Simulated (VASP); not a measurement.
# BeB15N15 (a cell with a defect) in VASP: notebook, part 2 of 3

VASP 6.6.1. Earlier steps stand in the parts before.

### 3 Relaxation of the atoms, PBE

Contents of INCAR:

```
SYSTEM = BeB15N15
ALGO     = Normal         ! electronic algorithm
EDIFF    = 1E-6           ! SCF threshold, eV
EDIFFG   = -0.03          ! ionic threshold
ENCUT    = 520            ! plane-wave cutoff, eV
GGA      = PE             ! functional
IBRION   = 2              ! ionic algorithm
ISIF     = 2              ! what is computed and relaxed
ISMEAR   = 0              ! smearing method
LASPH    = .True.         ! aspherical terms in the spheres
LCHARG   = .False.        ! write CHGCAR
LREAL    = Auto         
LWAVE    = .False.        ! write WAVECAR
NELECT   = 120.0        
NELM     = 80             ! most SCF steps
NSW      = 100            ! ionic steps
PREC     = Accurate       ! precision mode
SIGMA    = 0.01           ! smearing width, eV
```

Contents of KPOINTS:

```
Automatic mesh
0
Gamma
  1 1 1
  0.25 0.25 0.25
```

Contents of POSCAR:

```
BeB15N15
1.0
   -3.6241103800      3.6241103800     -3.6241103800
    3.6241103800      3.6241103800      3.6241103800
    3.6241103800     -3.6241103800     -3.6241103800
B Be N
15 1 15
Direct
    0.0000000000      0.0000000000      0.0000000000
    0.0000000000      0.2500000000      0.7500000000
    0.0000000000      0.5000000000      0.5000000000
    0.0000000000      0.7500000000      0.2500000000
    0.2500000000      0.0000000000      0.7500000000
    0.2500000000      0.5000000000      0.2500000000
    0.2500000000      0.7500000000      0.0000000000
    0.5000000000      0.0000000000      0.5000000000
    0.5000000000      0.2500000000      0.2500000000
    0.5000000000      0.5000000000      0.0000000000
    0.5000000000      0.7500000000      0.7500000000
    0.7500000000      0.0000000000      0.2500000000
    0.7500000000      0.2500000000      0.0000000000
    0.7500000000      0.5000000000      0.7500000000
    0.7500000000      0.7500000000      0.5000000000
    0.2500000000      0.2500000000      0.5000000000
    0.0000000000      0.2500000000      0.0000000000
    0.0000000000      0.5000000000      0.7500000000
    0.0000000000      0.7500000000      0.5000000000
    0.2500000000      0.0000000000      0.0000000000
    0.2500000000      0.2500000000      0.7500000000
    0.2500000000      0.5000000000      0.5000000000
    0.2500000000      0.7500000000      0.2500000000
    0.5000000000      0.0000000000      0.7500000000
    0.5000000000      0.2500000000      0.5000000000
    0.5000000000      0.5000000000      0.2500000000
    0.5000000000      0.7500000000      0.0000000000
    0.7500000000      0.0000000000      0.5000000000
    0.7500000000      0.2500000000      0.2500000000
    0.7500000000      0.5000000000      0.0000000000
    0.7500000000      0.7500000000      0.7500000000
```

Potentials or basis: VASP PAW PBE potentials, release 64 (B, Be, N).

Launch:

```sh
> cat potpaw_PBE.64/B/POTCAR potpaw_PBE.64/Be/POTCAR potpaw_PBE.64/N/POTCAR > POTCAR
> mpirun -np 1 vasp_std > vasp.out
```

Wall time 14 min (1 thread of Intel Xeon Platinum 8488C (Sapphire Rapids), shared host); peak memory 0.34 GiB.

Results (log left out):

```yaml
Free_energy: -277.8528 eV
Energy_gained_by_relaxing: 125.5 meV/atom
Ionic_steps: 19
Largest_force_after_relaxing: 0.025 eV/Å
```

Forces on the atoms (eV/Å):
```
B    0.002  0.025 -0.002
B   -0.021 -0.005 -0.008
B   -0.021  0.008  0.005
B    0.002  0.002 -0.025
B    0.008 -0.005  0.021
B    0.008 -0.021  0.005
B   -0.005  0.002 -0.002
B   -0.005  0.008  0.021
B   -0.005 -0.021 -0.008
B   -0.008 -0.012  0.008
B   -0.008 -0.008  0.012
B    0.025  0.002 -0.002
B    0.002  0.002  0.005
B   -0.012 -0.008  0.008
B    0.002 -0.005 -0.002
Be   0.010  0.010 -0.010
N    0.006 -0.007 -0.011
N   -0.011 -0.002  0.002
N    0.006  0.011  0.007
N    0.011 -0.007 -0.006
N    0.000  0.019  0.000
N    0.000  0.000 -0.019
N    0.011  0.006  0.007
N   -0.002 -0.002  0.011
N    0.019  0.000  0.000
N   -0.002 -0.011  0.002
N   -0.013  0.006 -0.006
N   -0.007  0.011 -0.006
N   -0.007  0.006 -0.011
N    0.006  0.006  0.013
N    0.006 -0.013 -0.006
```

Step by step:
| step | energy change (eV) | largest force (eV/Å) | pressure (GPa) |
| --- | --- | --- | --- |
| 1 | 0.0000 | 3.0003 | -18.10 |
| 2 | -0.7585 | 2.1678 | -14.08 |
| 3 | -0.9869 | 2.0377 | -16.01 |
| 4 | -2.2707 | 3.4271 | -12.10 |
| 5 | 2.0556 | 5.3184 | -3.33 |
| 6 | -2.5704 | 3.2711 | -10.36 |
| 7 | -2.8727 | 2.8364 | -9.42 |
| 8 | -2.9275 | 2.5381 | -8.81 |
| 9 | -3.3466 | 2.2368 | -9.05 |
| 10 | -3.6761 | 1.5179 | -8.88 |
| 11 | -3.7858 | 1.1842 | -8.77 |
| 12 | -3.8169 | 0.8924 | -8.61 |
| 13 | -3.8540 | 0.6454 | -8.48 |
| 14 | -3.8637 | 0.4406 | -8.36 |
| 15 | -3.8794 | 0.2866 | -8.36 |
| 16 | -3.8831 | 0.1666 | -8.34 |
| 17 | -3.8885 | 0.1131 | -8.29 |
| 18 | -3.8904 | 0.1257 | -8.23 |
| 19 | -3.8916 | 0.0254 | -8.21 |

Final structure:
```
CELL_PARAMETERS angstrom
-3.62411 3.62411 -3.62411
3.62411 3.62411 3.62411
3.62411 -3.62411 -3.62411
ATOMIC_POSITIONS crystal
B 0.99907 0.99907 0.94257
B 0.00380 0.25269 0.74689
B 0.00380 0.49689 0.50269
B 0.99907 0.69257 0.24907
B 0.25269 0.00380 0.74689
B 0.25269 0.49689 0.25380
B 0.24125 0.74716 0.99716
B 0.49689 0.00380 0.50269
B 0.49689 0.25269 0.25380
B 0.49943 0.49943 0.00535
B 0.49943 0.75535 0.74943
B 0.69257 0.99907 0.24907
B 0.74716 0.24125 0.99716
B 0.75535 0.49943 0.74943
B 0.74716 0.74716 0.49125
Be 0.29573 0.29573 0.54573
N 0.99844 0.24618 0.00203
N 0.00322 0.50111 0.75111
N 0.99844 0.75203 0.49618
N 0.24618 0.99844 0.00203
N 0.24943 0.24943 0.76267
N 0.24943 0.51267 0.49943
N 0.24618 0.75203 0.24844
N 0.50111 0.00322 0.75111
N 0.51267 0.24943 0.49943
N 0.50111 0.50111 0.25322
N 0.50223 0.75227 0.00227
N 0.75203 0.99844 0.49618
N 0.75203 0.24618 0.24844
N 0.75227 0.50223 0.00227
N 0.75227 0.75227 0.75223
```

Levels at points of the mesh, in eV from the Fermi level:
| k point | band 56 | band 57 | band 58 | band 59 | band 60 | band 61 | band 62 | band 63 | band 64 | band 65 |
| --- | --- | --- | --- | --- | --- | --- | --- | --- | --- | --- |
| (0.25, 0.25, 0.25) | -0.65 | -0.65 | -0.56 | -0.09 | -0.09 | 2.65 | 5.43 | 5.43 | 7.01 | 8.15 |

Caveat: the k points lie up to 1.23 Å⁻¹ apart, too coarse for converged energies, forces and pressures; the cell carries a net charge on a neutralising background, which shifts energy and pressure; the cell is charged against a uniform background, so pressure and absolute levels hang on convention.

### 4 Relaxation of the atoms, PBE

Contents of INCAR:

```
PREC     = Accurate       # precision mode
ENCUT    = 520            # plane-wave cutoff, eV
EDIFF    = 1E-6           # SCF threshold, eV
ISMEAR   = -1             # smearing method
SIGMA    = 0.01           # smearing width, eV
LREAL    = Auto         
LASPH    = T              # aspherical terms in the spheres
NELM     = 80             # most SCF steps
ALGO     = Normal         # electronic algorithm
ISIF     = 2              # what is computed and relaxed
LWAVE    = F              # write WAVECAR
LCHARG   = F              # write CHGCAR
GGA      = PE             # functional
IBRION   = 2              # ionic algorithm
NSW      = 100            # ionic steps
EDIFFG   = -0.03          # ionic threshold
NELECT   = 120.0
```

KPOINTS is that of step 3.

POSCAR is that of step 3.

Potentials or basis: VASP PAW PBE potentials, release 64 (B, Be, N).

Launch:

```sh
> cat potpaw_PBE.64/B/POTCAR potpaw_PBE.64/Be/POTCAR potpaw_PBE.64/N/POTCAR > POTCAR
> mpirun -np 1 vasp_std > vasp.out
```

OUTCAR:

```text
PREC = Accurate
   ENCUT = 520
   EDIFF = 1E-6
   ISMEAR = -1
   LREAL = Auto
   LASPH = T
   NELM = 80
   ISIF = 2
   GGA = PE
   IBRION = 2
   NSW = 100
   EDIFFG = -0.03
   NELECT = 120.0

 ion  position               nearest neighbor table
   1  0.000  0.000  0.000-  17 1.57  20 1.57  31 1.57
   2  0.000  0.250  0.750-  17 1.57  18 1.57  21 1.57  28 1.57
   3  0.000  0.500  0.500-  18 1.57  19 1.57  22 1.57  29 1.57
   4  0.000  0.750  0.250-  19 1.57  23 1.57  30 1.57
   5  0.250  0.000  0.750-  19 1.57  20 1.57  21 1.57  24 1.57
   6  0.250  0.500  0.250-  17 1.57  22 1.57  23 1.57  26 1.57
   7  0.250  0.750  0.000-  18 1.57  20 1.57  23 1.57  27 1.57
   8  0.500  0.000  0.500-  23 1.57  24 1.57  25 1.57  28 1.57
   9  0.500  0.250  0.250-  20 1.57  25 1.57  26 1.57  29 1.57
  10  0.500  0.500  0.000-  21 1.57  26 1.57  27 1.57  30 1.57
  11  0.500  0.750  0.750-  22 1.57  24 1.57  27 1.57  31 1.57
  12  0.750  0.000  0.250-  27 1.57  28 1.57  29 1.57
  13  0.750  0.250  0.000-  17 1.57  24 1.57  29 1.57  30 1.57
  14  0.750  0.500  0.750-  18 1.57  25 1.57  30 1.57  31 1.57
  15  0.750  0.750  0.500-  19 1.57  26 1.57  28 1.57  31 1.57
  16  0.250  0.250  0.500-  21 1.57  22 1.57  25 1.57
  17  0.000  0.250  0.000-   1 1.57   2 1.57   6 1.57  13 1.57
  18  0.000  0.500  0.750-   2 1.57   3 1.57   7 1.57  14 1.57
  19  0.000  0.750  0.500-   3 1.57   4 1.57   5 1.57  15 1.57
  20  0.250  0.000  0.000-   1 1.57   5 1.57   7 1.57   9 1.57
  21  0.250  0.250  0.750-   2 1.57   5 1.57  10 1.57  16 1.57
  22  0.250  0.500  0.500-   3 1.57   6 1.57  11 1.57  16 1.57
  23  0.250  0.750  0.250-   4 1.57   6 1.57   7 1.57   8 1.57
  24  0.500  0.000  0.750-   5 1.57   8 1.57  11 1.57  13 1.57
  25  0.500  0.250  0.500-   8 1.57   9 1.57  14 1.57  16 1.57
  26  0.500  0.500  0.250-   6 1.57   9 1.57  10 1.57  15 1.57
  27  0.500  0.750  0.000-   7 1.57  10 1.57  11 1.57  12 1.57
  28  0.750  0.000  0.500-   2 1.57   8 1.57  12 1.57  15 1.57
  29  0.750  0.250  0.250-   3 1.57   9 1.57  12 1.57  13 1.57
  30  0.750  0.500  0.000-   4 1.57  10 1.57  13 1.57  14 1.57
  31  0.750  0.750  0.750-   1 1.57  11 1.57  14 1.57  15 1.57

  LATTYP: Found a body centered cubic cell.
 ALAT       =     7.2482207600

  Lattice vectors:

 A1 = (  -3.6241103800,   3.6241103800,  -3.6241103800)
 A2 = (   3.6241103800,   3.6241103800,   3.6241103800)
 A3 = (   3.6241103800,  -3.6241103800,  -3.6241103800)

Analysis of symmetry for initial positions (statically):
=====================================================================
 Subroutine PRICEL returns:
 Original cell was already a primitive cell.

 Routine SETGRP: Setting up the symmetry group for a
 body centered cubic supercell.

 Subroutine GETGRP returns: Found  6 space group operations
 (whereof  2 operations were pure point group operations)
 out of a pool of 48 trial point group operations.

The static configuration has the point symmetry C_1h.
 The point group associated with its full space group is C_3v.

Analysis of symmetry for dynamics (positions and initial velocities):
=====================================================================
 Subroutine PRICEL returns:
 Original cell was already a primitive cell.

 Routine SETGRP: Setting up the symmetry group for a
 body centered cubic supercell.

 Subroutine GETGRP returns: Found  6 space group operations
 (whereof  2 operations were pure point group operations)
 out of a pool of 48 trial point group operations.
[... 131 lines left out ...]
   LNONCOLLINEAR =      F non collinear calculations
   LSORBIT =      F    spin-orbit coupling
   LASPH  =      T    aspherical Exc in radial PAW
   ENCUT  =  520.0 eV  38.22 Ry    6.18 a.u.  11.67 11.67 11.67*2*pi/ulx,y,z
   NELM   =     80;   NELMIN=  2; NELMDL= -5     # of ELM steps
   EDIFF  = 0.1E-05   stopping-criterion for ELM
   LREAL  =      T    real-space projection
   EDIFFG = -.3E-01   stopping-criterion for IOM
   NSW    =    100    number of steps for IOM
   IBRION =      2    ionic relax: 0-MD 1-quasi-New 2-CG
   NFREE  =      1    steps in history (QN), initial steepest desc. (CG)
   ISIF   =      2    stress and relaxation
   ISYM   =      2    0-nonsym 1-usesym 2-fastsym
   POTIM  = 0.5000    time-step for ionic-motion
   TEBEG  =    0.0;   TEEND  =   0.0 temperature during run
   PSTRESS=    0.0 pullay stress
   NELECT =     120.0000    total number of electrons
   NUPDOWN=      -1.0000    fix difference up-down
   EMIN   =  10.00;   EMAX   =-10.00  energy-range for DOS
   EFERMI =   0.00;   METHOD = LEGACY
   ISMEAR =    -1;   SIGMA  =   0.01  broadening in eV -4-tet -1-fermi 0-gaus
   EFERMI_NEDOS =   21; number of points for ismear=-14 and -15
   IALGO  =     38    algorithm
   IMIX   =      4    mixing-type and parameters
     AMIX     =   0.40;   BMIX     =  1.00
     AMIX_MAG =   1.60;   BMIX_MAG =  1.00
  volume/ion in A,a.u.               =       6.14        41.45
  Fermi-wavevector in a.u.,A,eV,Ry     =   1.403612  2.652443 26.805212  1.970127
  Thomas-Fermi vector in A             =   2.526257
   LORBIT       =      0    0 simple, 1 ext, 2 COOP (PROOUT), +10 PAW based schemes
   GGA     = PE    functional components
   LHFCALC =     F    Hartree Fock is set to
   AEXX    =    0.0000 exact exchange contribution
   IVDW    =     0    specifies the selected vdW correction
   LEPSILON=     F    determine dielectric tensor
   LRPA    =     F    only Hartree local field effects (RPA)
 conjugate gradient relaxation of ions
 non-spin polarized calculation
  energy-cutoff  :      520.00
  volume of cell :      190.40
 maximum number of plane-waves:      5072
 NGX is ok and might be reduce to    48
   NGX = 23   NGY = 23   NGZ = 23

--------------------------------------- Ionic step        1  -------------------------------------------

 number of electron     120.0000035 magnetization

 Free energy of the ion-electron system (eV)
  ---------------------------------------------------
  ext. energy  EPLUGINS =         0.00000000
  ---------------------------------------------------
  free energy    TOTEN  =      -273.98201004 eV

  energy without entropy =     -273.94713939  energy(sigma->0) =     -273.96457472

------------------------ aborting loop because EDIFF is reached ----------------------------------------

  FORCE on cell =-STRESS in cart. coord.  units (eV):
  Direction    XX          YY          ZZ          XY          YZ          ZX
  --------------------------------------------------------------------------------------
  -------------------------------------------------------------------------------------
  Total      -21.5438766    -21.5438766    -21.5438766      1.0072621     -1.0072621     -1.0072621
  in kB     -181.2884747   -181.2884747   -181.2884747      8.4759585     -8.4759585     -8.4759585
  external PRESSURE =    -181.2884747 kB  Pullay stress =       0.0000000 kB
[... 176 lines left out ...]
  FREE ENERGIE OF THE ION-ELECTRON SYSTEM (eV)
  ---------------------------------------------------
  free  energy   TOTEN  =      -274.9754841926 eV

  energy  without entropy=     -274.9377811914  energy(sigma->0) =     -274.95663269

[... ionic steps 4 to 16 ...]

--------------------------------------- Ionic step       17  -------------------------------------------

 number of electron     120.0000013 magnetization

------------------------ aborting loop because EDIFF is reached ----------------------------------------
[... 125 lines left out ...]
--------------------------------------- Ionic step       19  -------------------------------------------

 number of electron     120.0000011 magnetization

 Free energy of the ion-electron system (eV)
  ---------------------------------------------------
  ext. energy  EPLUGINS =         0.00000000
  ---------------------------------------------------
  free energy    TOTEN  =      -277.85283292 eV

  energy without entropy =     -277.85283292  energy(sigma->0) =     -277.85283292

 E-fermi :   6.4446     XC(G=0): -12.3474

 val. band max:        6.1665249560   @ k =   0.2500   0.2500   0.2500
 cond. band min:       8.9079100719   @ k =   0.2500   0.2500   0.2500
 fundamental gap:      2.7413851159
 Fermi energy:         6.4446157771

 k-point     1 :       0.2500    0.2500    0.2500
  band No.  band energies     occupation
      1     -11.8494      2.00000
      2     -11.8494      2.00000
      3     -11.6806      2.00000
      4     -11.0048      2.00000
      5      -8.9086      2.00000
      6      -8.9086      2.00000
[... 64 lines left out ...]
     71      14.9968      0.00000
     72      15.2402      0.00000
 [bands above 72 left out]

------------------------ aborting loop because EDIFF is reached ----------------------------------------

  FORCE on cell =-STRESS in cart. coord.  units (eV):
  Direction    XX          YY          ZZ          XY          YZ          ZX
  --------------------------------------------------------------------------------------
  -------------------------------------------------------------------------------------
  Total       -9.7613755     -9.7613755     -9.7613755     -2.7675091      2.7675091      2.7675091
  in kB      -82.1405036    -82.1405036    -82.1405036    -23.2881718     23.2881718     23.2881718
  external PRESSURE =     -82.1405036 kB  Pullay stress =       0.0000000 kB
[... 46 lines left out ...]
  FREE ENERGIE OF THE ION-ELECTRON SYSTEM (eV)
  ---------------------------------------------------
  free  energy   TOTEN  =      -277.8528329199 eV

  energy  without entropy=     -277.8528329199  energy(sigma->0) =     -277.85283292

 reached required accuracy - stopping structural energy minimisation
```

It took 12 min on 1 thread of Intel Xeon Platinum 8488C (Sapphire Rapids), shared host; peak memory 0.33 GiB.

What came out:

```
Free energy                  : -277.8528 eV
Energy gained by relaxing    : 124.9 meV/atom
Ionic steps                  : 19
Largest force after relaxing : 0.025 eV/Å
```

Forces in eV/Å, atoms in the order of the input:
```
B    0.002  0.025 -0.002
B   -0.021 -0.005 -0.008
B   -0.021  0.008  0.005
B    0.002  0.002 -0.025
B    0.008 -0.005  0.021
B    0.008 -0.021  0.005
B   -0.005  0.002 -0.002
B   -0.005  0.008  0.021
B   -0.005 -0.021 -0.008
B   -0.008 -0.012  0.008
B   -0.008 -0.008  0.012
B    0.025  0.002 -0.002
B    0.002  0.002  0.005
B   -0.012 -0.008  0.008
B    0.002 -0.005 -0.002
Be   0.010  0.010 -0.010
N    0.006 -0.007 -0.011
N   -0.010 -0.002  0.002
N    0.006  0.011  0.007
N    0.011 -0.007 -0.006
N    0.000  0.020  0.000
N    0.000  0.000 -0.020
N    0.011  0.006  0.007
N   -0.002 -0.002  0.010
N    0.020  0.000  0.000
N   -0.002 -0.010  0.002
N   -0.012  0.006 -0.006
N   -0.007  0.011 -0.006
N   -0.007  0.006 -0.011
N    0.006  0.006  0.012
N    0.006 -0.012 -0.006
```

Step by step:
```csv
step,energy change (eV),largest force (eV/Å),pressure (GPa)
1,0.0000,2.9989,-18.13
2,-0.7662,2.1618,-14.08
3,-0.9935,2.0510,-15.96
4,-2.2709,3.4146,-12.05
5,2.1881,5.4045,-3.23
6,-2.5611,3.2543,-10.34
7,-2.8709,2.8032,-9.39
8,-2.9238,2.5060,-8.79
9,-3.3479,2.1984,-9.04
10,-3.6601,1.5033,-8.87
11,-3.7681,1.1698,-8.76
12,-3.7979,0.8836,-8.60
13,-3.8343,0.6342,-8.47
14,-3.8436,0.4330,-8.36
15,-3.8591,0.2786,-8.36
16,-3.8624,0.1642,-8.34
17,-3.8678,0.1110,-8.29
18,-3.8696,0.1234,-8.23
19,-3.8708,0.0251,-8.21
```

Final structure:
```
B Be N
1.0
    -3.62411    3.62411   -3.62411
     3.62411    3.62411    3.62411
     3.62411   -3.62411   -3.62411
B Be N
15 1 15
Cartesian
  3.4160 3.8255 -3.4160
  3.6088 -1.7773 -1.8048
  3.6088 -0.0072 -0.0348
  -0.2081 5.2280 -2.0134
  1.8048 -1.7773 -3.6088
  1.8048 1.7968 -0.0348
  5.4473 -0.0317 -1.7803
  0.0348 -0.0072 -3.6088
  0.0348 1.7968 -1.8048
  0.0194 3.6006 -0.0194
  3.6435 1.8315 -1.7885
  2.0134 5.2280 0.2081
  1.7803 -0.0317 -5.4473
  1.7885 1.8315 -3.6435
  1.7803 3.6352 -1.7803
  1.9778 0.1657 -1.9778
  -2.7189 4.5033 -2.7337
  4.5265 -0.8944 -0.9177
  0.9052 4.5457 -2.6912
  2.7337 4.5033 2.7189
  2.7640 -0.9561 -2.7640
  2.7640 0.9520 -0.8560
  2.7337 2.7172 0.9329
  0.9177 -0.8944 -4.5265
  0.8560 0.9520 -2.7640
  0.9177 2.7144 -0.9177
  0.9144 4.5382 0.8980
  2.6912 4.5457 -0.9052
  -0.9329 2.7172 -2.7337
  -0.8980 4.5382 -0.9144
  2.7262 2.7264 -2.7262
```

Caveat: the k points lie up to 1.23 Å⁻¹ apart, too coarse for converged energies, forces and pressures; the cell carries a net charge on a neutralising background, which shifts energy and pressure; the cell is charged against a uniform background, so pressure and absolute levels hang on convention.

[end of part 2 of 3]
